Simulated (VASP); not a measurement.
# InAg3 (Pm-3m) in VASP: single point with PBEsol

Aim: the single point of InAg3 with PBEsol.

Program: VASP 6.6.1. These are calculated values, not measurements. Logs are shortened: lines on timing, memory, paths and dates and some standing lists are left out, and cuts for length are marked.

## (1) The cell of the first run

It takes space group Pm-3m (No. 221, cubic). The conventional cell has a = 4.138 Å, b = 4.138 Å, c = 4.138 Å, α = 90.00°, β = 90.00°, γ = 90.00°. Within 3.9 Å of In (site symmetry m-3m) lie 12 Ag at 2.93 Å. Within 3.9 Å of Ag (site symmetry 4/mmm) lie 4 In at 2.93 Å and 8 Ag at 2.93 Å.

## (2) Single point, PBEsol

POSCAR reads:

```
InAg3
1.0
    4.1381661908      0.0000000000      0.0000000000
    0.0000000000      4.1381661908      0.0000000000
    0.0000000000      0.0000000000      4.1381661908
In Ag
1 3
Direct
    0.0000000000      0.0000000000      0.0000000000
    0.0000000000      0.5000000000      0.5000000000
    0.5000000000      0.0000000000      0.5000000000
    0.5000000000      0.5000000000      0.0000000000
```

INCAR.step1 reads:

```
SYSTEM = InAg3
ALGO = Fast
EDIFF = 1E-6
ENCUT = 520
GGA = PS
ISIF = 2
ISMEAR = 0
LASPH = .True.
LCHARG = .True.
LMAXMIX = 4
LREAL = .False.
LWAVE = .False.
NBANDS = 31
NELM = 100
PREC = Accurate
SIGMA = 0.1
```

KPOINTS.step1 reads:

```
k-points
0
Gamma
  10 10 10
  0 0 0
```

INCAR.step2 reads:

```
SYSTEM = InAg3
ALGO = Fast
EDIFF = 1E-6
ENCUT = 520
GGA = PS
ICHARG = 11
ISIF = 2
ISMEAR = -5
LASPH = .True.
LCHARG = .False.
LMAXMIX = 4
LORBIT = 11
LREAL = .False.
LWAVE = .False.
NEDOS = 2001
NELM = 100
PREC = Accurate
SIGMA = 0.1
```

KPOINTS.step2 reads:

```
k-points
0
Gamma
  15 15 15
  0 0 0
```

Potentials or basis: VASP PAW PBE potentials, release 64 (In_d, Ag).

Run with:

```console
> cat potpaw_PBE.64/In_d/POTCAR potpaw_PBE.64/Ag/POTCAR > POTCAR
> cp INCAR.step1 INCAR
> cp KPOINTS.step1 KPOINTS
> mpirun -np 1 vasp_std > vasp.out
> cp INCAR.step2 INCAR
> cp KPOINTS.step2 KPOINTS
> mpirun -np 1 vasp_std > vasp.out
```

OUTCAR:

```text
SYSTEM = InAg3
   EDIFF = 1E-6
   ENCUT = 520
   GGA = PS
   ICHARG = 11
   ISIF = 2
   ISMEAR = -5
   LASPH = .True.
   LORBIT = 11
   LREAL = .False.
   NELM = 100
   PREC = Accurate

 ion  position               nearest neighbor table
   1  0.000  0.000  0.000-   2 2.93   3 2.93   4 2.93   2 2.93   3 2.93   2 2.93   4 2.93   2 2.93
                             3 2.93   4 2.93   3 2.93   4 2.93
   2  0.000  0.500  0.500-   1 2.93   3 2.93   4 2.93   1 2.93   4 2.93   1 2.93   3 2.93   1 2.93
                             3 2.93   4 2.93   4 2.93   3 2.93
   3  0.500  0.000  0.500-   1 2.93   2 2.93   4 2.93   1 2.93   4 2.93   2 2.93   4 2.93   4 2.93
                             1 2.93   2 2.93   1 2.93   2 2.93
   4  0.500  0.500  0.000-   1 2.93   2 2.93   3 2.93   2 2.93   3 2.93   1 2.93   3 2.93   3 2.93
                             1 2.93   2 2.93   2 2.93   1 2.93

  LATTYP: Found a simple cubic cell.
 ALAT       =     4.1381661908

  Lattice vectors:

 A1 = (   4.1381661908,   0.0000000000,   0.0000000000)
 A2 = (   0.0000000000,   4.1381661908,   0.0000000000)
 A3 = (   0.0000000000,   0.0000000000,   4.1381661908)

Analysis of symmetry for initial positions (statically):
=====================================================================
 Subroutine PRICEL returns:
 Original cell was already a primitive cell.

 Routine SETGRP: Setting up the symmetry group for a
 simple cubic supercell.

 Subroutine GETGRP returns: Found 48 space group operations
 (whereof 48 operations were pure point group operations)
 out of a pool of 48 trial point group operations.

The static configuration has the point symmetry O_h .

Analysis of symmetry for dynamics (positions and initial velocities):
=====================================================================
 Subroutine PRICEL returns:
 Original cell was already a primitive cell.

 Routine SETGRP: Setting up the symmetry group for a
 simple cubic supercell.

 Subroutine GETGRP returns: Found 48 space group operations
 (whereof 48 operations were pure point group operations)
 out of a pool of 48 trial point group operations.

The dynamic configuration has the point symmetry O_h .

 Subroutine INISYM returns: Found 48 space group operations
 (whereof 48 operations are pure point group operations),
 and found     1 'primitive' translations

----------------------------------------------------------------------------------------

                                     Primitive cell

  volume of cell :      70.8637

  direct lattice vectors                    reciprocal lattice vectors
     4.138166191  0.000000000  0.000000000     0.241652934  0.000000000  0.000000000
     0.000000000  4.138166191  0.000000000     0.000000000  0.241652934  0.000000000
     0.000000000  0.000000000  4.138166191     0.000000000  0.000000000  0.241652934

  length of vectors
     4.138166191  4.138166191  4.138166191     0.241652934  0.241652934  0.241652934

  position of ions in fractional coordinates (direct lattice)
     0.000000000  0.000000000  0.000000000
     0.000000000  0.500000000  0.500000000
     0.500000000  0.000000000  0.500000000
     0.500000000  0.500000000  0.000000000

  ion indices of the primitive-cell ions
   primitive index   ion index
                 1           1
                 2           2
                 3           3
                 4           4

----------------------------------------------------------------------------------------

 KPOINTS: k-points

Automatic generation of k-mesh.
 Grid dimensions read from file:
 generate k-points for:   15   15   15

 Generating k-lattice:

  Cartesian coordinates                     Fractional coordinates (reciprocal lattice)
     0.016110196  0.000000000  0.000000000     0.066666667  0.000000000  0.000000000
     0.000000000  0.016110196  0.000000000     0.000000000  0.066666667  0.000000000
     0.000000000  0.000000000  0.016110196     0.000000000  0.000000000  0.066666667

  Length of vectors
     0.016110196  0.016110196  0.016110196

  Shift w.r.t. Gamma in fractional coordinates (k-lattice)
     0.000000000  0.000000000  0.000000000

 TETIRR: Found   1667 inequivalent tetrahedra from    20250

 Subroutine IBZKPT returns following result:
 ===========================================

 Found    120 irreducible k-points:

 Following reciprocal coordinates:
            Coordinates               Weight
  0.000000  0.000000  0.000000      1.000000
  0.066667  0.000000  0.000000      6.000000
  0.133333  0.000000  0.000000      6.000000
  0.200000  0.000000  0.000000      6.000000
  0.266667  0.000000  0.000000      6.000000
  0.333333  0.000000  0.000000      6.000000
[... 16 lines left out ...]
  0.266667  0.200000  0.000000     24.000000
  0.333333  0.200000  0.000000     24.000000
 [... further k-points ...]
   k-points           NKPTS =    120   k-points in BZ     NKDIM =    120   number of bands    NBANDS=     27
   number of dos      NEDOS =   2001   number of ions     NIONS =      4
   total plane-waves  NPLWV =  32768
   dimension x,y,z NGX =    32 NGY =   32 NGZ =   32
   dimension x,y,z NGXF=    64 NGYF=   64 NGZF=   64
   ions per type =               1   3
   NGX,Y,Z   is equivalent  to a cutoff of  12.86, 12.86, 12.86 a.u.
   NGXF,Y,Z  is equivalent  to a cutoff of  25.71, 25.71, 25.71 a.u.
 SYSTEM =  InAg3
   PREC   = accura    normal or accurate (medium, high low for compatibility)
   ISTART =      0    job   : 0-new  1-cont  2-samecut
   ICHARG =     11    charge: 1-file 2-atom 10-const
   ISPIN  =      1    spin polarized calculation?
   LNONCOLLINEAR =      F non collinear calculations
   LSORBIT =      F    spin-orbit coupling
   LASPH  =      T    aspherical Exc in radial PAW
   ENCUT  =  520.0 eV  38.22 Ry    6.18 a.u.   7.69  7.69  7.69*2*pi/ulx,y,z
   NELM   =    100;   NELMIN=  2; NELMDL=  0     # of ELM steps
   EDIFF  = 0.1E-05   stopping-criterion for ELM
   LREAL  =      F    real-space projection
   EDIFFG = 0.1E-04   stopping-criterion for IOM
   NSW    =      0    number of steps for IOM
   IBRION =     -1    ionic relax: 0-MD 1-quasi-New 2-CG
   NFREE  =      0    steps in history (QN), initial steepest desc. (CG)
   ISIF   =      2    stress and relaxation
   ISYM   =      2    0-nonsym 1-usesym 2-fastsym
   POTIM  = 0.5000    time-step for ionic-motion
   TEBEG  =    0.0;   TEEND  =   0.0 temperature during run
   PSTRESS=    0.0 pullay stress
   NELECT =      46.0000    total number of electrons
   NUPDOWN=      -1.0000    fix difference up-down
   EMIN   =  10.00;   EMAX   =-10.00  energy-range for DOS
   EFERMI =   0.00;   METHOD = LEGACY
   ISMEAR =    -5;   SIGMA  =   0.10  broadening in eV -4-tet -1-fermi 0-gaus
   EFERMI_NEDOS =   21; number of points for ismear=-14 and -15
   IALGO  =     68    algorithm
   IMIX   =      4    mixing-type and parameters
     AMIX     =   0.40;   BMIX     =  1.00
     AMIX_MAG =   1.60;   BMIX_MAG =  1.00
  volume/ion in A,a.u.               =      17.72       119.55
  Fermi-wavevector in a.u.,A,eV,Ry     =   1.417488  2.678665 27.337824  2.009273
  Thomas-Fermi vector in A             =   2.538713
   LORBIT       =     11    0 simple, 1 ext, 2 COOP (PROOUT), +10 PAW based schemes
   GGA     = PS    functional components
   LHFCALC =     F    Hartree Fock is set to
   AEXX    =    0.0000 exact exchange contribution
   IVDW    =     0    specifies the selected vdW correction
   LEPSILON=     F    determine dielectric tensor
   LRPA    =     F    only Hartree local field effects (RPA)
 non-spin polarized calculation
 RMM-DIIS sequential band-by-band and
 Fermi weights with tetrahedron method with Bloechl corrections
  energy-cutoff  :      520.00
  volume of cell :       70.86
 maximum number of plane-waves:      1936
 NGX is ok and might be reduce to    32

 number of electron      45.9999997 magnetization

 Free energy of the ion-electron system (eV)
  ---------------------------------------------------
  ext. energy  EPLUGINS =         0.00000000
  ---------------------------------------------------
  free energy    TOTEN  =       -13.14897399 eV

  energy without entropy =      -13.14897399  energy(sigma->0) =      -13.14897399

 E-fermi :   9.2308     XC(G=0): -12.2625

 val. band max:        9.2338647732   @ k =   0.4667   0.3333   0.2000
 cond. band min:       9.1900261987   @ k =   0.2000   0.1333   0.1333
 fundamental gap:     -0.0438385745
 Fermi energy:         9.2308460047

 k-point     1 :       0.0000    0.0000    0.0000
  band No.  band energies     occupation
      1      -5.4893      2.00000
      2      -5.4893      2.00000
      3      -5.4512      2.00000
      4      -5.4512      2.00000
      5      -5.4512      2.00000
      6      -0.2587      2.00000
[... 19 lines left out ...]
     26      14.0313      0.00000
     27      14.0313      0.00000

 k-point     2 :       0.0667    0.0000    0.0000
  band No.  band energies     occupation
      1      -5.4881      2.00000
      2      -5.4856      2.00000
      3      -5.4509      2.00000
      4      -5.4503      2.00000
      5      -5.4503      2.00000
      6      -0.2160      2.00000
[... 19 lines left out ...]
     26      14.0432      0.00000
     27      14.2616      0.00000

 k-point     3 :       0.1333    0.0000    0.0000
  band No.  band energies     occupation
      1      -5.4848      2.00000
      2      -5.4750      2.00000
      3      -5.4499      2.00000
      4      -5.4477      2.00000
      5      -5.4477      2.00000
      6      -0.0886      2.00000
[... 19 lines left out ...]
     26      14.0801      0.00000
     27      14.9740      0.00000

 k-point     4 :       0.2000    0.0000    0.0000
  band No.  band energies     occupation
      1      -5.4800      2.00000
      2      -5.4595      2.00000
      3      -5.4485      2.00000
      4      -5.4440      2.00000
      5      -5.4440      2.00000
      6       0.1206      2.00000
[... 19 lines left out ...]
     26      14.1457      0.00000
     27      15.9286      0.00000

 k-point     5 :       0.2667    0.0000    0.0000
  band No.  band energies     occupation
      1      -5.4744      2.00000
      2      -5.4469      2.00000
      3      -5.4417      2.00000
      4      -5.4397      2.00000
      5      -5.4397      2.00000
      6       0.4058      2.00000
[... 19 lines left out ...]
     26      14.2459      0.00000
     27      15.9138      0.00000

 k-point     6 :       0.3333    0.0000    0.0000
  band No.  band energies     occupation
      1      -5.4691      2.00000
      2      -5.4454      2.00000
      3      -5.4355      2.00000
      4      -5.4355      2.00000
      5      -5.4245      2.00000
      6       0.7547      2.00000
[... 444 lines left out ...]
      1      -5.4546      2.00000
      2      -5.4412      2.00000
      3      -5.4386      2.00000
      4      -5.4302      2.00000
      5      -5.3980      2.00000
      6       1.5624      2.00000
[... 19 lines left out ...]
     26      13.5909      0.00000
     27      13.9736      0.00000

 k-point    22 :       0.2000    0.2000    0.0000
  band No.  band energies     occupation
      1      -5.4668      2.00000
      2      -5.4434      2.00000
      3      -5.4417      2.00000
      4      -5.4408      2.00000
      5      -5.4407      2.00000
      6       0.4800      2.00000
[... 19 lines left out ...]
     26      14.1172      0.00000
     27      16.1501      0.00000

 k-point    23 :       0.2667    0.2000    0.0000
  band No.  band energies     occupation
      1      -5.4623      2.00000
      2      -5.4416      2.00000
      3      -5.4411      2.00000
      4      -5.4377      2.00000
      5      -5.4253      2.00000
      6       0.7462      2.00000
[... 19 lines left out ...]
     26      13.7995      0.00000
     27      16.1399      0.00000

 k-point    24 :       0.3333    0.2000    0.0000
  band No.  band energies     occupation
      1      -5.4578      2.00000
      2      -5.4414      2.00000
      3      -5.4402      2.00000
      4      -5.4343      2.00000
      5      -5.4097      2.00000
      6       1.0656      2.00000
[... 19 lines left out ...]
     26      13.7714      0.00000
     27      15.6911      0.00000

 [... further k-points ...]

------------------------ aborting loop because EDIFF is reached ----------------------------------------

  FORCE on cell =-STRESS in cart. coord.  units (eV):
  Direction    XX          YY          ZZ          XY          YZ          ZX
  --------------------------------------------------------------------------------------
  -------------------------------------------------------------------------------------
  Total        0.0057812      0.0057812      0.0057812      0.0000000      0.0000000     -0.0000000
  in kB        0.1307094      0.1307094      0.1307094      0.0000000      0.0000000     -0.0000000
  external PRESSURE =       0.1307094 kB  Pullay stress =       0.0000000 kB

 VOLUME and BASIS-vectors are now :
 -----------------------------------------------------------------------------
  energy-cutoff  :      520.00
  volume of cell :       70.86
      direct lattice vectors                 reciprocal lattice vectors
     4.138166191  0.000000000  0.000000000     0.241652934  0.000000000  0.000000000
     0.000000000  4.138166191  0.000000000     0.000000000  0.241652934  0.000000000
     0.000000000  0.000000000  4.138166191     0.000000000  0.000000000  0.241652934

 POSITION                                       TOTAL-FORCE (eV/Angst)
 -----------------------------------------------------------------------------------
      0.00000      0.00000      0.00000         0.000000      0.000000      0.000000
      0.00000      2.06908      2.06908         0.000000      0.000000      0.000000
      2.06908      0.00000      2.06908         0.000000      0.000000      0.000000
      2.06908      2.06908      0.00000         0.000000      0.000000      0.000000
 -----------------------------------------------------------------------------------
    total drift:                                0.000000     -0.000000     -0.000000

  FREE ENERGIE OF THE ION-ELECTRON SYSTEM (eV)
  ---------------------------------------------------
  free  energy   TOTEN  =       -13.1489739886 eV

  energy  without entropy=      -13.1489739886  energy(sigma->0) =      -13.14897399

 total charge

# of ion       s       p       d       tot
------------------------------------------
    1        0.847   0.711   9.878  11.436
    2        0.414   0.340   9.136   9.891
    3        0.414   0.340   9.136   9.891
    4        0.414   0.340   9.136   9.891
--------------------------------------------------
tot          2.090   1.731  37.288  41.109
```

Wall time 5.3 min (1 thread of Intel Xeon 8259CL, shared host); peak memory 0.33 GiB.

What came out:

```
Valence electrons inside the program's atomic spheres : In 11.44; Ag 9.89
```

Levels at points of the mesh, in eV from the Fermi level:
```
           k point  band 21  band 22  band 23  band 24  band 25  band 26
(0.00, 0.00, 0.00)    -3.28    -0.27    -0.27    -0.27     3.10     4.80
```

Caveat: the PAW data sets were made with another functional, which shifts forces and pressure a little; spin-orbit coupling is left out, which moves the levels of the heavy elements; tetrahedron occupations give inexact forces and stress in metals.
